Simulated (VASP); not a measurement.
# BaH2 in VASP: single point with r2SCAN

Aim: the single point of BaH2 with r2SCAN.

Everything below comes from runs of VASP 6.6.1. Logs are shortened: lines on timing, memory, paths and dates and some standing lists are left out, and cuts for length are marked.

**1. The cell of the first run**

The typed cell holds 24 atoms: a = 6.643 Å, b = 10.572 Å, c = 7.708 Å, α = 90.00°, β = 90.00°, γ = 51.07°.

**2. Single point, r2SCAN**

Input file POSCAR:

```
BaH2
1.0
    6.6428439050     -0.0000000020      0.0000000000
    6.6428439075      8.2246963780      0.0000000000
    0.0000000000      0.0000000000      7.7080358600
Ba H
8 16
Direct
    0.1353930811      0.6248452443      0.3894177830
    0.6353930811      0.1248452443      0.3894177830
    0.3646069189      0.8751547557      0.6105822170
    0.8646069189      0.3751547557      0.6105822170
    0.1354332246      0.1248041062      0.1105903150
    0.6354332246      0.6248041062      0.1105903150
    0.3645667754      0.3751958938      0.8894096850
    0.8645667754      0.8751958938      0.8894096850
    0.4019974326      0.1252186767      0.6876593125
    0.9019974326      0.6252186767      0.6876593125
    0.0980025674      0.3747813233      0.3123406875
    0.5980025674      0.8747813233      0.3123406875
    0.4019385603      0.6252430959      0.8123473717
    0.9019385603      0.1252430959      0.8123473717
    0.0980614397      0.8747569041      0.1876526283
    0.5980614397      0.3747569041      0.1876526283
    0.4769090419      0.8749977656      0.9280598142
    0.9769090419      0.3749977656      0.9280598142
    0.0230909581      0.6250022344      0.0719401858
    0.5230909581      0.1250022344      0.0719401858
    0.4769049363      0.3750027095      0.5719158210
    0.9769049363      0.8750027095      0.5719158210
    0.0230950637      0.1249972905      0.4280841790
    0.5230950637      0.6249972905      0.4280841790
```

Input file INCAR.step1:

```
  PREC = Accurate
  ENCUT = 520
  ISMEAR = -1
  SIGMA = 0.01
  LREAL = Auto
  LASPH = T
  NELM = 100
  NBANDS = 66
  GGA = PE
  ALGO = Normal
  EDIFF = 1E-4
  LWAVE = T
  LCHARG = F
```

Input file INCAR.step2:

```
  PREC = Accurate
  ENCUT = 520
  EDIFF = 1E-6
  ISMEAR = -1
  SIGMA = 0.01
  LREAL = Auto
  LASPH = T
  NELM = 100
  ALGO = Normal
  ISIF = 2
  LWAVE = F
  LCHARG = F
  METAGGA = R2SCAN
  LMIXTAU = T
  NBANDS = 66
  ISTART = 1
```

Input file KPOINTS:

```
Automatic mesh
0
Gamma
  2 1 2
  0.25 0.25 0.25
```

Potentials or basis: VASP PAW PBE potentials, release 64 (Ba_sv, H).

Started as:

```sh
$ cat potpaw_PBE.64/Ba_sv/POTCAR potpaw_PBE.64/H/POTCAR > POTCAR
$ cp INCAR.step1 INCAR
$ mpirun -np 1 vasp_std > vasp.out
$ cp INCAR.step2 INCAR
$ mpirun -np 1 vasp_std > vasp.out
```

OUTCAR:

```text
PREC = Accurate
   ENCUT = 520
   EDIFF = 1E-6
   ISMEAR = -1
   LREAL = Auto
   LASPH = T
   NELM = 100
   ISIF = 2
   METAGGA = R2SCAN
   ISTART = 1

 ion  position               nearest neighbor table
   1  0.135  0.625  0.389-  19 2.56  21 2.56  22 2.57  24 2.59  10 2.77   6 3.96   6 3.96   2 4.11
                             2 4.11   4 4.16   3 4.16   4 4.37   7 4.37   7 4.37   3 4.37   8 4.37
   2  0.635  0.125  0.389-  20 2.56  22 2.56  21 2.57  23 2.59   9 2.77   5 3.96   5 3.96   1 4.11
                             1 4.11   3 4.16   4 4.16   3 4.37   8 4.37   8 4.37   4 4.37   7 4.37
   3  0.365  0.875  0.611-  17 2.56  23 2.56  24 2.57  22 2.59  12 2.77   8 3.96   8 3.96   4 4.11
                             4 4.11   2 4.16   1 4.16   2 4.37   5 4.37   5 4.37   1 4.37   6 4.37
   4  0.865  0.375  0.611-  18 2.56  24 2.56  23 2.57  21 2.59  11 2.77   7 3.96   7 3.96   3 4.11
                             3 4.11   1 4.16   2 4.16   1 4.37   6 4.37   6 4.37   2 4.37   5 4.37
   5  0.135  0.125  0.111-  23 2.56  17 2.56  18 2.57  20 2.59  14 2.77   2 3.96   2 3.96   6 4.11
                             6 4.11   8 4.16   7 4.16   8 4.37   3 4.37   3 4.37   7 4.37   4 4.37
   6  0.635  0.625  0.111-  24 2.56  18 2.56  17 2.57  19 2.59  13 2.77   1 3.96   1 3.96   5 4.11
                             5 4.11   7 4.16   8 4.16   7 4.37   4 4.37   4 4.37   8 4.37   3 4.37
   7  0.365  0.375  0.889-  21 2.56  19 2.56  20 2.57  18 2.59  16 2.77   4 3.96   4 3.96   8 4.11
                             8 4.11   6 4.16   5 4.16   6 4.37   1 4.37   1 4.37   5 4.37   2 4.37
   8  0.865  0.875  0.889-  22 2.56  20 2.56  19 2.57  17 2.59  15 2.77   3 3.96   3 3.96   7 4.11
                             7 4.11   5 4.16   6 4.16   5 4.37   2 4.37   2 4.37   6 4.37   1 4.37
   9  0.402  0.125  0.688-   2 2.77
[... 23 lines left out ...]
 A1 = (  -6.6428439050,   0.0000000020,   0.0000000000)
 A2 = (   0.0000000000,   0.0000000000,   7.7080358600)
 A3 = (   0.0000000025,   8.2246963800,   0.0000000000)

Analysis of symmetry for initial positions (statically):
=====================================================================
 Subroutine PRICEL returns following result:

  LATTYP: Found a simple orthorhombic cell.
 ALAT       =     4.1123481900
 B/A-ratio  =     1.6153408219
 C/A-ratio  =     1.8743636248

  Lattice vectors:

 A1 = (  -0.0000000012,  -4.1123481900,   0.0000000000)
 A2 = (   6.6428439050,  -0.0000000020,   0.0000000000)
 A3 = (   0.0000000000,   0.0000000000,   7.7080358600)

   2 primitive cells build up your supercell.

 Routine SETGRP: Setting up the symmetry group for a
 simple orthorhombic supercell.

 Subroutine GETGRP returns: Found  2 space group operations
 (whereof  2 operations were pure point group operations)
 out of a pool of  8 trial point group operations.

The static configuration has the point symmetry S_2 .

Analysis of symmetry for dynamics (positions and initial velocities):
=====================================================================
 Subroutine PRICEL returns following result:

  LATTYP: Found a simple orthorhombic cell.
 ALAT       =     4.1123481900
 B/A-ratio  =     1.6153408219
 C/A-ratio  =     1.8743636248

  Lattice vectors:

 A1 = (  -0.0000000012,  -4.1123481900,   0.0000000000)
 A2 = (   6.6428439050,  -0.0000000020,   0.0000000000)
 A3 = (   0.0000000000,   0.0000000000,   7.7080358600)

   2 primitive cells build up your supercell.

 Routine SETGRP: Setting up the symmetry group for a
 simple orthorhombic supercell.

 Subroutine GETGRP returns: Found  2 space group operations
 (whereof  2 operations were pure point group operations)
 out of a pool of  8 trial point group operations.

The dynamic configuration has the point symmetry S_2 .

 Subroutine INISYM returns: Found  2 space group operations
 (whereof  2 operations are pure point group operations),
 and found     2 'primitive' translations

----------------------------------------------------------------------------------------

                                     Primitive cell

  volume of cell :     210.5657

  direct lattice vectors                    reciprocal lattice vectors
    -0.000000001 -4.112348190  0.000000000    -0.000000000 -0.243170071  0.000000000
     6.642843905 -0.000000002  0.000000000     0.150537934 -0.000000000  0.000000000
[... 35 lines left out ...]

 KPOINTS: Automatic mesh

Automatic generation of k-mesh.
 Grid dimensions read from file:
 generate k-points for:    2    1    2

 Generating k-lattice:

  Cartesian coordinates                     Fractional coordinates (reciprocal lattice)
     0.075268967 -0.060792518  0.000000000     0.500000000  0.000000000  0.000000000
     0.000000000  0.121585035  0.000000000    -0.000000000  1.000000000  0.000000000
     0.000000000  0.000000000  0.064867368     0.000000000  0.000000000  0.500000000

  Length of vectors
     0.096753024  0.121585035  0.064867368

  Shift w.r.t. Gamma in fractional coordinates (k-lattice)
     0.250000000  0.250000000  0.250000000

 Subroutine IBZKPT returns following result:
 ===========================================

 Found     16 irreducible k-points:

 Following reciprocal coordinates:
            Coordinates               Weight
  0.125000  0.250000  0.125000      2.000000
  0.125000  0.000000 -0.125000      2.000000
 -0.125000 -0.250000  0.125000      2.000000
 -0.125000 -0.000000 -0.125000      2.000000
 -0.375000  0.250000  0.125000      2.000000
 -0.375000  0.000000 -0.125000      2.000000
[... 8 lines left out ...]
  0.375000 -0.250000 -0.375000      2.000000
  0.375000  0.000000  0.375000      2.000000
   k-points           NKPTS =     16   k-points in BZ     NKDIM =     16   number of bands    NBANDS=     66
   number of dos      NEDOS =    301   number of ions     NIONS =     24
   total plane-waves  NPLWV = 240000
   dimension x,y,z NGX =    50 NGY =   80 NGZ =   60
   dimension x,y,z NGXF=   100 NGYF=  160 NGZF=  120
   ions per type =               8  16
   NGX,Y,Z   is equivalent  to a cutoff of  12.51, 12.58, 12.94 a.u.
   NGXF,Y,Z  is equivalent  to a cutoff of  25.03, 25.16, 25.88 a.u.
 SYSTEM =  unknown system
   PREC   = accura    normal or accurate (medium, high low for compatibility)
   ISTART =      1    job   : 0-new  1-cont  2-samecut
   ICHARG =      0    charge: 1-file 2-atom 10-const
   ISPIN  =      1    spin polarized calculation?
   LNONCOLLINEAR =      F non collinear calculations
   LSORBIT =      F    spin-orbit coupling
   LASPH  =      T    aspherical Exc in radial PAW
   ENCUT  =  520.0 eV  38.22 Ry    6.18 a.u.  12.35 19.66 14.33*2*pi/ulx,y,z
   NELM   =    100;   NELMIN=  2; NELMDL=  0     # of ELM steps
   EDIFF  = 0.1E-05   stopping-criterion for ELM
   LREAL  =      T    real-space projection
   EDIFFG = 0.1E-04   stopping-criterion for IOM
   NSW    =      0    number of steps for IOM
   IBRION =     -1    ionic relax: 0-MD 1-quasi-New 2-CG
   NFREE  =      0    steps in history (QN), initial steepest desc. (CG)
   ISIF   =      2    stress and relaxation
   ISYM   =      2    0-nonsym 1-usesym 2-fastsym
   POTIM  = 0.5000    time-step for ionic-motion
   TEBEG  =    0.0;   TEEND  =   0.0 temperature during run
   PSTRESS=    0.0 pullay stress
   NELECT =      96.0000    total number of electrons
   NUPDOWN=      -1.0000    fix difference up-down
   EMIN   =  10.00;   EMAX   =-10.00  energy-range for DOS
   EFERMI =   0.00;   METHOD = LEGACY
   ISMEAR =    -1;   SIGMA  =   0.01  broadening in eV -4-tet -1-fermi 0-gaus
   EFERMI_NEDOS =   21; number of points for ismear=-14 and -15
   IALGO  =     38    algorithm
   IMIX   =      4    mixing-type and parameters
     AMIX     =   0.40;   BMIX     =  1.00
     AMIX_MAG =   1.60;   BMIX_MAG =  1.00
  volume/ion in A,a.u.               =      17.55       118.41
  Fermi-wavevector in a.u.,A,eV,Ry     =   1.000060  1.889839 13.607457  1.000120
  Thomas-Fermi vector in A             =   2.132391
   LORBIT       =      0    0 simple, 1 ext, 2 COOP (PROOUT), +10 PAW based schemes
   METAGGA = R2SCAN    functional components
   LHFCALC =     F    Hartree Fock is set to
   AEXX    =    0.0000 exact exchange contribution
   IVDW    =     0    specifies the selected vdW correction
   LEPSILON=     F    determine dielectric tensor
   LRPA    =     F    only Hartree local field effects (RPA)
 non-spin polarized calculation
  energy-cutoff  :      520.00
  volume of cell :      421.13
 maximum number of plane-waves:     11355
 NGX is ok and might be reduce to    50
   NGX = 25   NGY = 39   NGZ = 29

 number of electron      96.0000001 magnetization

 Free energy of the ion-electron system (eV)
  ---------------------------------------------------
  ext. energy  EPLUGINS =         0.00000000
  ---------------------------------------------------
  free energy    TOTEN  =      -281.32449425 eV

  energy without entropy =     -281.32449425  energy(sigma->0) =     -281.32449425

 E-fermi :   0.2156     XC(G=0):  -8.9409

 val. band max:       -0.0603349219   @ k =   0.1250   0.0000  -0.1250
 cond. band min:       3.2193069172   @ k =   0.3750  -0.2500   0.1250
 fundamental gap:      3.2796418391
 Fermi energy:         0.2156299849

 k-point     1 :       0.1250    0.2500    0.1250
  band No.  band energies     occupation
      1     -26.7980      2.00000
      2     -26.7212      2.00000
      3     -26.7138      2.00000
      4     -26.7031      2.00000
      5     -26.6908      2.00000
      6     -26.6841      2.00000
[... 997 lines left out ...]
     59       5.0991      0.00000
     60       5.2341      0.00000
 [bands above 60 left out]

------------------------ aborting loop because EDIFF is reached ----------------------------------------

  FORCE on cell =-STRESS in cart. coord.  units (eV):
  Direction    XX          YY          ZZ          XY          YZ          ZX
  --------------------------------------------------------------------------------------
  -------------------------------------------------------------------------------------
  Total        6.1267702      6.0416250      6.1979839     -0.0191713      0.0048984     -0.0002677
  in kB       23.3090473     22.9851161     23.5799772     -0.0729365      0.0186358     -0.0010184
  external PRESSURE =      23.2913802 kB  Pullay stress =       0.0000000 kB

 VOLUME and BASIS-vectors are now :
 -----------------------------------------------------------------------------
  energy-cutoff  :      520.00
  volume of cell :      421.13
      direct lattice vectors                 reciprocal lattice vectors
     6.642843905 -0.000000002  0.000000000     0.150537934 -0.121585035  0.000000000
     6.642843907  8.224696378  0.000000000     0.000000000  0.121585035  0.000000000
     0.000000000  0.000000000  7.708035860     0.000000000  0.000000000  0.129734736

 POSITION                                       TOTAL-FORCE (eV/Angst)
 -----------------------------------------------------------------------------------
      5.05014      5.13916      3.00165        -0.042148      0.006490     -0.016698
      5.05014      1.02681      3.00165        -0.042148      0.006490     -0.016698
      8.23554      7.19788      4.70639         0.042148     -0.006490      0.016698
      8.23554      3.08553      4.70639         0.042148     -0.006490      0.016698
      1.72872      1.02648      0.85243        -0.042193      0.007812      0.016314
      8.37156      5.13882      0.85243        -0.042193      0.007812      0.016314
[... 16 lines left out ...]
      0.98375      1.02806      3.29969         0.015843      0.001970     -0.000074
      7.62660      5.14041      3.29969         0.015843      0.001970     -0.000074
 -----------------------------------------------------------------------------------
    total drift:                               -0.000000      0.000000      0.000000

  FREE ENERGIE OF THE ION-ELECTRON SYSTEM (eV)
  ---------------------------------------------------
  free  energy   TOTEN  =      -281.3244942544 eV

  energy  without entropy=     -281.3244942544  energy(sigma->0) =     -281.32449425
```

It took 24 min on 1 thread of Intel Xeon 6975P-C (Granite Rapids), shared host; peak memory 0.77 GiB.

What came out:

* Free energy: -281.3245 eV
* Pressure: 2.3 GPa
* Largest force: 0.046 eV/Å
* Band gap on the k mesh: 3.28 eV

Forces in eV/Å, atoms in the order of the input:
```
Ba  -0.042  0.006 -0.017
Ba  -0.042  0.006 -0.017
Ba   0.042 -0.006  0.017
Ba   0.042 -0.006  0.017
Ba  -0.042  0.008  0.016
Ba  -0.042  0.008  0.016
Ba   0.042 -0.008 -0.016
Ba   0.042 -0.008 -0.016
H    0.001 -0.002 -0.016
H    0.001 -0.002 -0.016
H   -0.001  0.002  0.016
H   -0.001  0.002  0.016
H    0.001 -0.002  0.016
H    0.001 -0.002  0.016
H   -0.001  0.002 -0.016
H   -0.001  0.002 -0.016
H   -0.016 -0.003  0.000
H   -0.016 -0.003  0.000
H    0.016  0.003  0.000
H    0.016  0.003  0.000
H   -0.016 -0.002  0.000
H   -0.016 -0.002  0.000
H    0.016  0.002  0.000
H    0.016  0.002  0.000
```

Caveat: the PAW data sets were made with another functional, which shifts forces and pressure a little; spin-orbit coupling is left out, which moves the levels of the heavy elements; a shifted mesh leaves out Γ, where band edges can lie.
